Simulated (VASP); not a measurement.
# ZnPt (P4/mmm) in VASP: notebook

The runs below take ZnPt through electric field gradients, with r2SCAN.

Program: VASP 6.6.1. These are calculated values, not measurements. Logs are shortened: lines on timing, memory, paths and dates and some standing lists are left out, and cuts for length are marked.

## (1) The undisturbed crystal

It takes space group P4/mmm (No. 123, tetragonal). The conventional cell has a = 2.851 Å, b = 2.851 Å, c = 3.495 Å, α = 90.00°, β = 90.00°, γ = 90.00°. Around Zn (site symmetry 4/mmm) lie 8 Pt at 2.67 Å and 4 Zn at 2.85 Å. Pt (site symmetry 4/mmm) has 8 Zn at 2.67 Å and 4 Pt at 2.85 Å as nearest neighbours.

The cell comes from a database or a generator and needn't be the stable form of this composition.

## (2) Electric field gradients, r2SCAN (volume scaled by 0.98, PAW files)

Input file POSCAR:

```
ZnPt
1.0
    2.8317290803      0.0000000000      0.0000000000
    0.0000000000      2.8317290803      0.0000000000
    0.0000000000      0.0000000000      3.4711107177
Zn Pt
1 1
Direct
    0.5000000000      0.5000000000      0.5000000000
    0.0000000000      0.0000000000      0.0000000000
```

Input file INCAR.step1:

```
  PREC = Accurate
  ENCUT = 520
  ISMEAR = -1
  SIGMA = 0.05
  LREAL = F
  LASPH = T
  NELM = 100
  NBANDS = 18
  GGA = PE
  ALGO = Normal
  EDIFF = 1E-4
  LWAVE = T
  LCHARG = F
```

Input file INCAR.step2:

```
  PREC = Accurate
  ENCUT = 520
  EDIFF = 1E-8
  ISMEAR = -1
  SIGMA = 0.05
  LREAL = F
  LASPH = T
  NELM = 100
  ALGO = Normal
  ISIF = 2
  LWAVE = F
  LCHARG = F
  METAGGA = R2SCAN
  LMIXTAU = T
  LEFG = T
  NBANDS = 18
  ISTART = 1
```

Input file KPOINTS:

```
Automatic mesh
0
Gamma
  12 12 9
```

Potentials or basis: VASP PAW PBE potentials, release 64 (Zn, Pt).

Command:

```
> cat potpaw_PBE.64/Zn/POTCAR potpaw_PBE.64/Pt/POTCAR > POTCAR
> cp INCAR.step1 INCAR
> mpirun -np 1 vasp_std > vasp.out
> cp INCAR.step2 INCAR
> mpirun -np 1 vasp_std > vasp.out
```

OUTCAR:

```text
PREC = Accurate
   ENCUT = 520
   EDIFF = 1E-8
   ISMEAR = -1
   LREAL = F
   LASPH = T
   NELM = 100
   ISIF = 2
   METAGGA = R2SCAN
   ISTART = 1

 ion  position               nearest neighbor table
   1  0.500  0.500  0.500-   2 2.65   2 2.65   2 2.65   2 2.65   2 2.65   2 2.65   2 2.65   2 2.65

   2  0.000  0.000  0.000-   1 2.65   1 2.65   1 2.65   1 2.65   1 2.65   1 2.65   1 2.65   1 2.65

  LATTYP: Found a simple tetragonal cell.
 ALAT       =     2.8317290803
 C/A-ratio  =     1.2257919523

  Lattice vectors:

 A1 = (   2.8317290803,   0.0000000000,   0.0000000000)
 A2 = (   0.0000000000,   2.8317290803,   0.0000000000)
 A3 = (   0.0000000000,   0.0000000000,   3.4711107177)

Analysis of symmetry for initial positions (statically):
=====================================================================
 Subroutine PRICEL returns:
 Original cell was already a primitive cell.

 Routine SETGRP: Setting up the symmetry group for a
 simple tetragonal supercell.

 Subroutine GETGRP returns: Found 16 space group operations
 (whereof 16 operations were pure point group operations)
 out of a pool of 16 trial point group operations.

The static configuration has the point symmetry D_4h.

Analysis of symmetry for dynamics (positions and initial velocities):
=====================================================================
 Subroutine PRICEL returns:
 Original cell was already a primitive cell.

 Routine SETGRP: Setting up the symmetry group for a
 simple tetragonal supercell.

 Subroutine GETGRP returns: Found 16 space group operations
 (whereof 16 operations were pure point group operations)
 out of a pool of 16 trial point group operations.

The dynamic configuration has the point symmetry D_4h.

 Subroutine INISYM returns: Found 16 space group operations
 (whereof 16 operations are pure point group operations),
 and found     1 'primitive' translations

----------------------------------------------------------------------------------------

                                     Primitive cell

  volume of cell :      27.8338

  direct lattice vectors                    reciprocal lattice vectors
     2.831729080  0.000000000  0.000000000     0.353141127  0.000000000  0.000000000
     0.000000000  2.831729080  0.000000000     0.000000000  0.353141127  0.000000000
     0.000000000  0.000000000  3.471110718     0.000000000  0.000000000  0.288092222

  length of vectors
     2.831729080  2.831729080  3.471110718     0.353141127  0.353141127  0.288092222

  position of ions in fractional coordinates (direct lattice)
     0.500000000  0.500000000  0.500000000
     0.000000000  0.000000000  0.000000000

  ion indices of the primitive-cell ions
   primitive index   ion index
                 1           1
                 2           2

----------------------------------------------------------------------------------------

 KPOINTS: Automatic mesh

Automatic generation of k-mesh.
 Grid dimensions read from file:
 generate k-points for:   12   12    9

 Generating k-lattice:

  Cartesian coordinates                     Fractional coordinates (reciprocal lattice)
     0.029428427  0.000000000  0.000000000     0.083333333  0.000000000  0.000000000
     0.000000000  0.029428427  0.000000000     0.000000000  0.083333333  0.000000000
     0.000000000  0.000000000  0.032010247     0.000000000  0.000000000  0.111111111

  Length of vectors
     0.029428427  0.029428427  0.032010247

  Shift w.r.t. Gamma in fractional coordinates (k-lattice)
     0.000000000  0.000000000  0.000000000

 Subroutine IBZKPT returns following result:
 ===========================================

 Found    140 irreducible k-points:

 Following reciprocal coordinates:
            Coordinates               Weight
  0.000000  0.000000  0.000000      1.000000
  0.083333  0.000000  0.000000      4.000000
  0.166667  0.000000  0.000000      4.000000
  0.250000  0.000000  0.000000      4.000000
  0.333333  0.000000  0.000000      4.000000
  0.416667  0.000000  0.000000      4.000000
[... 16 lines left out ...]
  0.333333  0.333333  0.000000      4.000000
  0.416667  0.333333  0.000000      8.000000
 [... further k-points ...]
   k-points           NKPTS =    140   k-points in BZ     NKDIM =    140   number of bands    NBANDS=     18
   number of dos      NEDOS =    301   number of ions     NIONS =      2
   total plane-waves  NPLWV =  16128
   dimension x,y,z NGX =    24 NGY =   24 NGZ =   28
   dimension x,y,z NGXF=    48 NGYF=   48 NGZF=   56
   ions per type =               1   1
   NGX,Y,Z   is equivalent  to a cutoff of  14.09, 14.09, 13.41 a.u.
   NGXF,Y,Z  is equivalent  to a cutoff of  28.18, 28.18, 26.82 a.u.
 SYSTEM =  unknown system
   PREC   = accura    normal or accurate (medium, high low for compatibility)
   ISTART =      1    job   : 0-new  1-cont  2-samecut
   ICHARG =      0    charge: 1-file 2-atom 10-const
   ISPIN  =      1    spin polarized calculation?
   LNONCOLLINEAR =      F non collinear calculations
   LSORBIT =      F    spin-orbit coupling
   LASPH  =      T    aspherical Exc in radial PAW
   ENCUT  =  520.0 eV  38.22 Ry    6.18 a.u.   5.27  5.27  6.45*2*pi/ulx,y,z
   NELM   =    100;   NELMIN=  2; NELMDL=  0     # of ELM steps
   EDIFF  = 0.1E-07   stopping-criterion for ELM
   LREAL  =      F    real-space projection
   EDIFFG = 0.1E-06   stopping-criterion for IOM
   NSW    =      0    number of steps for IOM
   IBRION =     -1    ionic relax: 0-MD 1-quasi-New 2-CG
   NFREE  =      0    steps in history (QN), initial steepest desc. (CG)
   ISIF   =      2    stress and relaxation
   ISYM   =      2    0-nonsym 1-usesym 2-fastsym
   POTIM  = 0.5000    time-step for ionic-motion
   TEBEG  =    0.0;   TEEND  =   0.0 temperature during run
   PSTRESS=    0.0 pullay stress
   NELECT =      22.0000    total number of electrons
   NUPDOWN=      -1.0000    fix difference up-down
   EMIN   =  10.00;   EMAX   =-10.00  energy-range for DOS
   EFERMI =   0.00;   METHOD = LEGACY
   ISMEAR =    -1;   SIGMA  =   0.05  broadening in eV -4-tet -1-fermi 0-gaus
   EFERMI_NEDOS =   21; number of points for ismear=-14 and -15
   IALGO  =     38    algorithm
   IMIX   =      4    mixing-type and parameters
     AMIX     =   0.40;   BMIX     =  1.00
     AMIX_MAG =   1.60;   BMIX_MAG =  1.00
  volume/ion in A,a.u.               =      13.92        93.92
  Fermi-wavevector in a.u.,A,eV,Ry     =   1.513649  2.860381 31.172750  2.291132
  Thomas-Fermi vector in A             =   2.623412
   LORBIT       =      0    0 simple, 1 ext, 2 COOP (PROOUT), +10 PAW based schemes
   METAGGA = R2SCAN    functional components
   LHFCALC =     F    Hartree Fock is set to
   AEXX    =    0.0000 exact exchange contribution
   IVDW    =     0    specifies the selected vdW correction
   LEPSILON=     F    determine dielectric tensor
   LRPA    =     F    only Hartree local field effects (RPA)
 non-spin polarized calculation
  energy-cutoff  :      520.00
  volume of cell :       27.83
 maximum number of plane-waves:       773
 NGX is ok and might be reduce to    24
   NGX = 11   NGY = 11   NGZ = 13

 number of electron      22.0000020 magnetization

 Free energy of the ion-electron system (eV)
  ---------------------------------------------------
  ext. energy  EPLUGINS =         0.00000000
  ---------------------------------------------------
  free energy    TOTEN  =       -61.65422740 eV

  energy without entropy =      -61.65169647  energy(sigma->0) =      -61.65296194

 E-fermi :   7.6510     XC(G=0): -14.1781

 val. band max:        7.6276481969   @ k =   0.1667   0.0833   0.3333
 cond. band min:       7.6778318534   @ k =   0.0000   0.0000   0.2222
 fundamental gap:      0.0501836566
 Fermi energy:         7.6510287433

 k-point     1 :       0.0000    0.0000    0.0000
  band No.  band energies     occupation
      1      -3.3862      2.00000
      2      -0.5466      2.00000
      3      -0.4903      2.00000
      4       0.3464      2.00000
      5       0.3464      2.00000
      6       0.5968      2.00000
[... 10 lines left out ...]
     17      24.3952      0.00000
     18      25.9643      0.00000

 k-point     2 :       0.0833    0.0000    0.0000
  band No.  band energies     occupation
      1      -3.2219      2.00000
      2      -0.4987      2.00000
      3      -0.4443      2.00000
      4       0.3313      2.00000
      5       0.3599      2.00000
      6       0.5823      2.00000
[... 10 lines left out ...]
     17      25.3548      0.00000
     18      26.0597      0.00000
[... 442 lines left out ...]
 k-point    24 :       0.4167    0.3333    0.0000
  band No.  band energies     occupation
      1      -0.5439      2.00000
      2      -0.2902      2.00000
      3      -0.2298      2.00000
      4      -0.1259      2.00000
      5       0.6286      2.00000
      6       2.1192      2.00000
[... 10 lines left out ...]
     17      21.9034      0.00000
     18      21.9753      0.00000

 [... further k-points ...]
[... 5 lines left out ...]
  --------------------------------------------------------------------------------------
  -------------------------------------------------------------------------------------
  Total        0.8134414      0.8134414      0.7100610      0.0000000      0.0000000      0.0000000
  in kB       46.8236175     46.8236175     40.8728006      0.0000000      0.0000000      0.0000000
  external PRESSURE =      44.8400118 kB  Pullay stress =       0.0000000 kB

 VOLUME and BASIS-vectors are now :
 -----------------------------------------------------------------------------
  energy-cutoff  :      520.00
  volume of cell :       27.83
      direct lattice vectors                 reciprocal lattice vectors
     2.831729080  0.000000000  0.000000000     0.353141127  0.000000000  0.000000000
     0.000000000  2.831729080  0.000000000     0.000000000  0.353141127  0.000000000
     0.000000000  0.000000000  3.471110718     0.000000000  0.000000000  0.288092222

 POSITION                                       TOTAL-FORCE (eV/Angst)
 -----------------------------------------------------------------------------------
      1.41586      1.41586      1.73556         0.000000      0.000000      0.000000
      0.00000      0.00000      0.00000         0.000000      0.000000      0.000000
 -----------------------------------------------------------------------------------
    total drift:                                0.000000      0.000000     -0.000000

  FREE ENERGIE OF THE ION-ELECTRON SYSTEM (eV)
  ---------------------------------------------------
  free  energy   TOTEN  =       -61.6542274038 eV

  energy  without entropy=      -61.6516964746  energy(sigma->0) =      -61.65296194

 Electric field gradients (V/A^2)
---------------------------------------------------------------------
 ion       V_xx      V_yy      V_zz      V_xy      V_xz      V_yz
---------------------------------------------------------------------
   1      10.206    10.206   -20.413     0.000    -0.000     0.000
   2     -94.655   -94.655   189.310    -0.000     0.000    -0.000
---------------------------------------------------------------------

 Electric field gradients after diagonalization (V/A^2)
 (convention: |V_zz| > |V_xx| > |V_yy|)
----------------------------------------------------------------------
 ion       V_xx      V_yy      V_zz     asymmetry (V_yy - V_xx)/ V_zz
----------------------------------------------------------------------
   1      10.206    10.206   -20.413       0.000
   2     -94.655   -94.655   189.310       0.000
----------------------------------------------------------------------

           NMR quadrupolar parameters

 Cq : quadrupolar parameter    Cq=e*Q*V_zz/h
 eta: asymmetry parameters     (V_yy - V_xx)/ V_zz
 Q  : nuclear electric quadrupole moment in mb (millibarn)
----------------------------------------------------------------------
 ion       Cq(MHz)       eta       Q (mb)
----------------------------------------------------------------------
   1      -0.049       0.000       1.000
   2       0.458       0.000       1.000
----------------------------------------------------------------------
```

Wall time 4.2 min (1 thread of Intel Xeon Platinum 8259CL at 2.50GHz (Skylake/Cascade Lake), shared host); peak memory 0.21 GiB.

Results:

```yaml
Free_energy: -61.6542 eV
Pressure: 4.5 GPa
Band_gap_on_the_k_mesh: none (metal or under the smearing width)
```

Stress tensor (GPa, compression positive):
```
4.68 0.00 0.00
0.00 4.68 0.00
0.00 0.00 4.09
```

Levels at points of the mesh, in eV from the Fermi level:
| k point | band 7 | band 8 | band 9 | band 10 | band 11 | band 12 | band 13 | band 14 | band 15 | band 16 |
| --- | --- | --- | --- | --- | --- | --- | --- | --- | --- | --- |
| (0.00, 0.00, 0.00) | -4.94 | -4.30 | -1.64 | -1.64 | -1.06 | 2.62 | 9.05 | 9.05 | 9.80 | 15.94 |
| (0.50, 0.00, 0.00) | -4.65 | -4.62 | -4.26 | -2.91 | -1.75 | 1.36 | 9.74 | 10.26 | 12.41 | 13.50 |
| (0.50, 0.50, 0.00) | -2.82 | -2.79 | -2.79 | -0.43 | -0.43 | 0.28 | 5.58 | 6.34 | 9.86 | 12.71 |

Electric field gradients, principal values (V/Å²):
```csv
atom,Vxx,Vyy,Vzz
1 Zn,10.206,10.206,-20.413
2 Pt,-94.655,-94.655,189.310
```

Caveat: the PAW data sets were made with another functional, which shifts forces and pressure a little.

## (3) Electric field gradients, r2SCAN (volume scaled by 1.06, PAW files)

Input file POSCAR:

```
ZnPt
1.0
    2.9067764344      0.0000000000      0.0000000000
    0.0000000000      2.9067764344      0.0000000000
    0.0000000000      0.0000000000      3.5631031604
Zn Pt
1 1
Direct
    0.5000000000      0.5000000000      0.5000000000
    0.0000000000      0.0000000000      0.0000000000
```

Input file INCAR.step1:

```
ALGO = Normal
EDIFF = 1E-4
ENCUT = 520
GGA = PE
ISMEAR = -1
LASPH = T
LCHARG = F
LREAL = F
LWAVE = T
NBANDS = 18
NELM = 100
PREC = Accurate
SIGMA = 0.05
```

Input file INCAR.step2:

```
ALGO = Normal
EDIFF = 1E-8
ENCUT = 520
ISIF = 2
ISMEAR = -1
ISTART = 1
LASPH = T
LCHARG = F
LEFG = T
LMIXTAU = T
LREAL = F
LWAVE = F
METAGGA = R2SCAN
NBANDS = 18
NELM = 100
PREC = Accurate
SIGMA = 0.05
```

Input file KPOINTS:

```
k-points
0
Gamma
  12 12 9
```

Potentials or basis: VASP PAW PBE potentials, release 64 (Zn, Pt).

Command:

```
> cat potpaw_PBE.64/Zn/POTCAR potpaw_PBE.64/Pt/POTCAR > POTCAR
> cp INCAR.step1 INCAR
> mpirun -np 1 vasp_std > vasp.out
> cp INCAR.step2 INCAR
> mpirun -np 1 vasp_std > vasp.out
```

OUTCAR:

```text
EDIFF = 1E-8
   ENCUT = 520
   ISIF = 2
   ISMEAR = -1
   ISTART = 1
   LASPH = T
   LREAL = F
   METAGGA = R2SCAN
   NELM = 100
   PREC = Accurate

 ion  position               nearest neighbor table
   1  0.500  0.500  0.500-   2 2.72   2 2.72   2 2.72   2 2.72   2 2.72   2 2.72   2 2.72   2 2.72

   2  0.000  0.000  0.000-   1 2.72   1 2.72   1 2.72   1 2.72   1 2.72   1 2.72   1 2.72   1 2.72

  LATTYP: Found a simple tetragonal cell.
 ALAT       =     2.9067764344
 C/A-ratio  =     1.2257919523

  Lattice vectors:

[... 719 lines left out ...]
  ---------------------------------------------------
  free  energy   TOTEN  =       -61.6069162996 eV

  energy  without entropy=      -61.6044576391  energy(sigma->0) =      -61.60568697

 Electric field gradients (V/A^2)
---------------------------------------------------------------------
 ion       V_xx      V_yy      V_zz      V_xy      V_xz      V_yz
---------------------------------------------------------------------
   1       9.327     9.327   -18.653    -0.000    -0.000    -0.000
   2     -79.940   -79.940   159.880     0.000    -0.000    -0.000
---------------------------------------------------------------------

 Electric field gradients after diagonalization (V/A^2)
 (convention: |V_zz| > |V_xx| > |V_yy|)
----------------------------------------------------------------------
 ion       V_xx      V_yy      V_zz     asymmetry (V_yy - V_xx)/ V_zz
----------------------------------------------------------------------
   1       9.327     9.327   -18.653       0.000
   2     -79.940   -79.940   159.880       0.000
----------------------------------------------------------------------

           NMR quadrupolar parameters

 Cq : quadrupolar parameter    Cq=e*Q*V_zz/h
 eta: asymmetry parameters     (V_yy - V_xx)/ V_zz
 Q  : nuclear electric quadrupole moment in mb (millibarn)
----------------------------------------------------------------------
 ion       Cq(MHz)       eta       Q (mb)
----------------------------------------------------------------------
   1      -0.045       0.000       1.000
   2       0.387       0.000       1.000
----------------------------------------------------------------------
```

OUTCAR.step1:

```text
EDIFF = 1E-4
   ENCUT = 520
   GGA = PE
   ISMEAR = -1
   LASPH = T
   LREAL = F
[... 726 lines left out ...]
 -----------------------------------------------------------------------------------
      1.45339      1.45339      1.78155         0.000000      0.000000      0.000000
      0.00000      0.00000      0.00000         0.000000      0.000000      0.000000
 -----------------------------------------------------------------------------------
    total drift:                                0.000000      0.000000     -0.000000

  FREE ENERGIE OF THE ION-ELECTRON SYSTEM (eV)
  ---------------------------------------------------
  free  energy   TOTEN  =        -8.3092540601 eV

  energy  without entropy=       -8.3066485544  energy(sigma->0) =       -8.30795131
```

Run time: 4.1 min. Hardware: 1 thread of Intel Xeon Platinum 8259CL at 2.50GHz (Skylake/Cascade Lake), shared host; peak memory 0.21 GiB.

Results:

```
Free energy            : -61.6069 eV
Pressure               : -9.9 GPa
Band gap on the k mesh : none (metal or under the smearing width)
```

Levels at points of the mesh, in eV from the Fermi level:
| k point | band 7 | band 8 | band 9 | band 10 | band 11 | band 12 | band 13 | band 14 | band 15 | band 16 |
| --- | --- | --- | --- | --- | --- | --- | --- | --- | --- | --- |
| (0.00, 0.00, 0.00) | -4.49 | -3.96 | -1.54 | -1.54 | -1.01 | 2.67 | 8.77 | 8.77 | 8.94 | 15.31 |
| (0.50, 0.00, 0.00) | -4.15 | -4.11 | -4.04 | -2.61 | -1.60 | 1.17 | 9.49 | 9.82 | 11.66 | 12.65 |
| (0.50, 0.50, 0.00) | -2.63 | -2.61 | -2.61 | -0.19 | -0.19 | 0.19 | 5.04 | 5.67 | 9.62 | 12.34 |

Electric field gradients, principal values (V/Å²):
| atom | Vxx | Vyy | Vzz |
| --- | --- | --- | --- |
| 1 Zn | 9.327 | 9.327 | -18.653 |
| 2 Pt | -79.940 | -79.940 | 159.880 |

Caveat: the PAW data sets were made with another functional, which shifts forces and pressure a little. Spin-orbit coupling is left out, which matters for the levels of Pt.
